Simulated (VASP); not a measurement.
# SrWO4 (I4_1/a) in VASP: relaxation of cell and atoms with PBEsol

Aim: the relaxation of cell and atoms of SrWO4 with PBEsol.

All numbers are computed with VASP 6.6.1; they aren't measurements. Logs are shortened: lines on timing, memory, paths and dates and some standing lists are left out, and cuts for length are marked.

### 1 The cell of the first run

Symmetry: I4_1/a, No. 88, tetragonal system. Conventional cell: a = 5.440 Å, b = 5.440 Å, c = 11.940 Å, α = 90.00°, β = 90.00°, γ = 90.00°. W (site symmetry -4) has 4 O at 1.80 Å within 2.4 Å. Within 3.4 Å of Sr (site symmetry -4) lie 8 O at 2.58 to 2.62 Å. O (site symmetry 1) has 1 W at 1.80 Å within 2.4 Å.

### 2 Relaxation of cell and atoms, PBEsol

Contents of INCAR:

```
  PREC = Accurate
  ENCUT = 600
  EDIFF = 1E-7
  ISMEAR = -1
  SIGMA = 0.05
  LREAL = False
  LASPH = True
  NELM = 120
  ALGO = Normal
  ISIF = 3
  LWAVE = False
  LCHARG = False
  GGA = PS
  IBRION = 2
  NSW = 60
  EDIFFG = -0.01
  GGA_COMPAT = False
  NELMIN = 4
  KPAR = 4
```

Contents of KPOINTS:

```
Automatic mesh
0
Gamma
  7 7 7
```

Contents of POSCAR:

```
SrWO4
1.0
   -2.7201121709      2.7201121709      5.9699255756
    2.7201121709     -2.7201121709      5.9699255756
    2.7201121709      2.7201121709     -5.9699255756
W Sr O
2 2 8
Direct
    0.5000000000      0.5000000000      0.0000000000
    0.2500000000      0.7500000000      0.5000000000
    0.0000000000      0.0000000000      0.0000000000
    0.7500000000      0.2500000000      0.5000000000
    0.3091570900      0.4314262200      0.4066019300
    0.1814262200      0.2748242900      0.6222691300
    0.6525551600      0.5591570900      0.3777308700
    0.0248242900      0.9025551600      0.5933980700
    0.7251757100      0.3474448400      0.9066019300
    0.0974448400      0.6908429100      0.1222691300
    0.5685737800      0.9751757100      0.8777308700
    0.4408429100      0.8185737800      0.0933980700
```

Potentials or basis: VASP PAW PBE potentials, release 64 (W_sv, Sr_sv, O).

Launch:

```bash
$ cat potpaw_PBE.64/W_sv/POTCAR potpaw_PBE.64/Sr_sv/POTCAR potpaw_PBE.64/O/POTCAR > POTCAR
$ mpirun -np 4 vasp_std > vasp.out
```

OUTCAR:

```text
PREC = Accurate
   ENCUT = 600
   EDIFF = 1E-7
   ISMEAR = -1
   LREAL = False
   LASPH = True
   NELM = 120
   ISIF = 3
   GGA = PS
   IBRION = 2
   NSW = 60
   EDIFFG = -0.01
   NELMIN = 4

 ion  position               nearest neighbor table
   1  0.500  0.500  0.000-   9 1.80  12 1.80   6 1.80   7 1.80   3 3.85   3 3.85   3 3.85   3 3.85
                             4 4.04   4 4.04   4 4.04   4 4.04
   2  0.250  0.750  0.500-   8 1.80   5 1.80  10 1.80  11 1.80   4 3.85   4 3.85   4 3.85   4 3.85
                             3 4.04   3 4.04   3 4.04   3 4.04
   3  0.000  0.000  0.000-   8 2.58  10 2.58   5 2.58  11 2.58   6 2.62   9 2.62  12 2.62   7 2.62
                             1 3.85   1 3.85   1 3.85   1 3.85   4 4.04   4 4.04   2 4.04   2 4.04
   4  0.750  0.250  0.500-   7 2.58   9 2.58   6 2.58  12 2.58   8 2.62  10 2.62   5 2.62  11 2.62
                             2 3.85   2 3.85   2 3.85   2 3.85   1 4.04   1 4.04   3 4.04   3 4.04
   5  0.309  0.431  0.407-   2 1.80   3 2.58   4 2.62
   6  0.181  0.275  0.622-   1 1.80   4 2.58   3 2.62
   7  0.653  0.559  0.378-   1 1.80   4 2.58   3 2.62
   8  0.025  0.903  0.593-   2 1.80   3 2.58   4 2.62
   9  0.725  0.347  0.907-   1 1.80   4 2.58   3 2.62
  10  0.097  0.691  0.122-   2 1.80   3 2.58   4 2.62
  11  0.569  0.975  0.878-   2 1.80   3 2.58   4 2.62
  12  0.441  0.819  0.093-   1 1.80   4 2.58   3 2.62

  LATTYP: Found a body centered tetragonal cell.
 ALAT       =     5.4402243418
 C/A-ratio  =     2.1947350699

  Lattice vectors:

 A1 = (  -2.7201121709,   2.7201121709,   5.9699255756)
 A2 = (   2.7201121709,  -2.7201121709,   5.9699255756)
 A3 = (   2.7201121709,   2.7201121709,  -5.9699255756)

Analysis of symmetry for initial positions (statically):
=====================================================================
 Subroutine PRICEL returns:
 Original cell was already a primitive cell.

 Routine SETGRP: Setting up the symmetry group for a
 body centered tetragonal supercell.

 Subroutine GETGRP returns: Found  8 space group operations
 (whereof  4 operations were pure point group operations)
 out of a pool of 16 trial point group operations.

The static configuration has the point symmetry S_4 .
 The point group associated with its full space group is C_4h.

Analysis of symmetry for dynamics (positions and initial velocities):
=====================================================================
 Subroutine PRICEL returns:
 Original cell was already a primitive cell.

 Routine SETGRP: Setting up the symmetry group for a
 body centered tetragonal supercell.

 Subroutine GETGRP returns: Found  8 space group operations
[... 149 lines left out ...]
   GGA     = PS    functional components
   LHFCALC =     F    Hartree Fock is set to
   AEXX    =    0.0000 exact exchange contribution
   IVDW    =     0    specifies the selected vdW correction
   LEPSILON=     F    determine dielectric tensor
   LRPA    =     F    only Hartree local field effects (RPA)
 conjugate gradient relaxation of ions
 non-spin polarized calculation
  energy-cutoff  :      600.00
  volume of cell :      176.69
 maximum number of plane-waves:      5932
 NGX is ok and might be reduce to    60
   NGX = 29   NGY = 29   NGZ = 29

--------------------------------------- Ionic step        1  -------------------------------------------

 number of electron      95.9999999 magnetization

 Free energy of the ion-electron system (eV)
  ---------------------------------------------------
  ext. energy  EPLUGINS =         0.00000000
  ---------------------------------------------------
  free energy    TOTEN  =      -104.92190417 eV

  energy without entropy =     -104.92190417  energy(sigma->0) =     -104.92190417

------------------------ aborting loop because EDIFF is reached ----------------------------------------

  FORCE on cell =-STRESS in cart. coord.  units (eV):
  Direction    XX          YY          ZZ          XY          YZ          ZX
  --------------------------------------------------------------------------------------
  -------------------------------------------------------------------------------------
  Total       -0.5564624     -0.5564624     -0.7191379      0.0000002      0.0000000      0.0000000
  in kB       -5.0459612     -5.0459612     -6.5210904      0.0000017      0.0000000      0.0000000
  external PRESSURE =      -5.5376709 kB  Pullay stress =       0.0000000 kB
[... 119 lines left out ...]
  FREE ENERGIE OF THE ION-ELECTRON SYSTEM (eV)
  ---------------------------------------------------
  free  energy   TOTEN  =      -104.9322473505 eV

  energy  without entropy=     -104.9322473504  energy(sigma->0) =     -104.93224735

[... ionic steps 4 to 13 ...]

--------------------------------------- Ionic step       14  -------------------------------------------

 number of electron      95.9999998 magnetization

------------------------ aborting loop because EDIFF is reached ----------------------------------------
[... 87 lines left out ...]
--------------------------------------- Ionic step       16  -------------------------------------------

 number of electron      95.9999999 magnetization

 Free energy of the ion-electron system (eV)
  ---------------------------------------------------
  ext. energy  EPLUGINS =         0.00000000
  ---------------------------------------------------
  free energy    TOTEN  =      -104.93709991 eV

  energy without entropy =     -104.93709991  energy(sigma->0) =     -104.93709991

 E-fermi :   2.7232     XC(G=0): -10.3863

 val. band max:        1.3591388362   @ k =   0.0000   0.0000   0.0000
 cond. band min:       5.7041086115   @ k =   0.0000   0.0000   0.0000
 fundamental gap:      4.3449697752
 Fermi energy:         2.7231847591

 k-point     1 :       0.0000    0.0000    0.0000
  band No.  band energies     occupation
      1     -72.0619      2.00000
      2     -72.0615      2.00000
      3     -36.4745      2.00000
      4     -36.4745      2.00000
      5     -36.4740      2.00000
      6     -36.4702      2.00000
[... 1429 lines left out ...]
     56       7.9888      0.00000
     57       8.1760      0.00000

 [... further k-points ...]

------------------------ aborting loop because EDIFF is reached ----------------------------------------

  FORCE on cell =-STRESS in cart. coord.  units (eV):
  Direction    XX          YY          ZZ          XY          YZ          ZX
  --------------------------------------------------------------------------------------
  -------------------------------------------------------------------------------------
  Total       -0.0056705     -0.0056705     -0.0106046      0.0000002      0.0000000      0.0000000
  in kB       -0.0523570     -0.0523570     -0.0979156      0.0000019      0.0000000      0.0000000
  external PRESSURE =      -0.0675432 kB  Pullay stress =       0.0000000 kB
[... 27 lines left out ...]
  FREE ENERGIE OF THE ION-ELECTRON SYSTEM (eV)
  ---------------------------------------------------
  free  energy   TOTEN  =      -104.9370999112 eV

  energy  without entropy=     -104.9370999112  energy(sigma->0) =     -104.93709991

 reached required accuracy - stopping structural energy minimisation
```

It took 26 min on 4 MPI ranks of Intel Xeon 6975P-C (Granite Rapids), shared host; peak memory 0.89 GiB.

What came out:

```yaml
Free_energy: -104.9371 eV
Relaxed_volume: 14.46 Å³/atom
Relaxed_cell: a = 7.047 Å, b = 7.047 Å, c = 7.047 Å, α = 134.80°, β = 134.80°, γ = 65.84°
Space_group_after_relaxing_to_0.1_Å: I4_1/a (No. 88)
Energy_gained_by_relaxing: 1.3 meV/atom
Ionic_steps: 16
Pressure_after_relaxing: 0.0 GPa
Largest_force_after_relaxing: 0.004 eV/Å
Band_gap_on_the_k_mesh: 4.34 eV
```

Forces on the atoms (eV/Å):
```
W    0.000  0.000  0.000
W    0.000  0.000  0.000
Sr   0.000  0.000  0.000
Sr   0.000  0.000  0.000
O   -0.001  0.003  0.003
O   -0.003 -0.001  0.003
O    0.003  0.001  0.003
O    0.001 -0.003  0.003
O   -0.001  0.003 -0.003
O   -0.003 -0.001 -0.003
O    0.003  0.001 -0.003
O    0.001 -0.003 -0.003
```

The path:
| step | energy change (eV) | largest force (eV/Å) | pressure (GPa) | volume (Å³) |
| --- | --- | --- | --- | --- |
| 1 | 0.0000 | 0.1804 | -0.55 | 176.69 |
| 2 | -0.0100 | 0.0640 | -0.91 | 175.39 |
| 3 | -0.0103 | 0.1154 | -0.98 | 175.11 |
| 4 | -0.0134 | 0.0396 | 0.28 | 173.46 |
| 5 | -0.0137 | 0.0269 | 0.00 | 173.81 |
| 6 | -0.0138 | 0.0251 | 0.01 | 173.82 |
| 7 | -0.0141 | 0.0230 | 0.02 | 173.83 |
| 8 | -0.0145 | 0.0329 | 0.05 | 173.86 |
| 9 | -0.0144 | 0.0717 | 0.10 | 173.91 |
| 10 | -0.0146 | 0.0478 | 0.07 | 173.88 |
| 11 | -0.0147 | 0.0381 | 0.02 | 173.90 |
| 12 | -0.0148 | 0.0124 | -0.13 | 173.95 |
| 13 | -0.0148 | 0.0106 | -0.16 | 173.96 |
| 14 | -0.0149 | 0.0100 | -0.14 | 173.92 |
| 15 | -0.0150 | 0.0081 | -0.10 | 173.78 |
| 16 | -0.0152 | 0.0044 | -0.01 | 173.52 |

Final structure:
```yaml
crystal:
  lattice:
    - [-2.70802, 2.70802, 5.91548]
    - [2.70802, -2.70802, 5.91548]
    - [2.70802, 2.70802, -5.91548]
  atoms:
    - { symbol: W, position: [0.50000, 0.50000, 0.00000] }
    - { symbol: W, position: [0.25000, 0.75000, 0.50000] }
    - { symbol: Sr, position: [0.00000, 0.00000, 0.00000] }
    - { symbol: Sr, position: [0.75000, 0.25000, 0.50000] }
    - { symbol: O, position: [0.31095, 0.43039, 0.40931] }
    - { symbol: O, position: [0.18039, 0.27107, 0.61944] }
    - { symbol: O, position: [0.65163, 0.56095, 0.38056] }
    - { symbol: O, position: [0.02107, 0.90163, 0.59069] }
    - { symbol: O, position: [0.72893, 0.34837, 0.90931] }
    - { symbol: O, position: [0.09837, 0.68905, 0.11944] }
    - { symbol: O, position: [0.56961, 0.97893, 0.88056] }
    - { symbol: O, position: [0.43905, 0.81961, 0.09069] }
```

Caveat: the PAW data sets were made with another functional, which shifts forces and pressure a little; spin-orbit coupling is left out, which moves the levels of the heavy elements; an odd mesh through Γ misses points on the zone boundary, where band edges can lie.
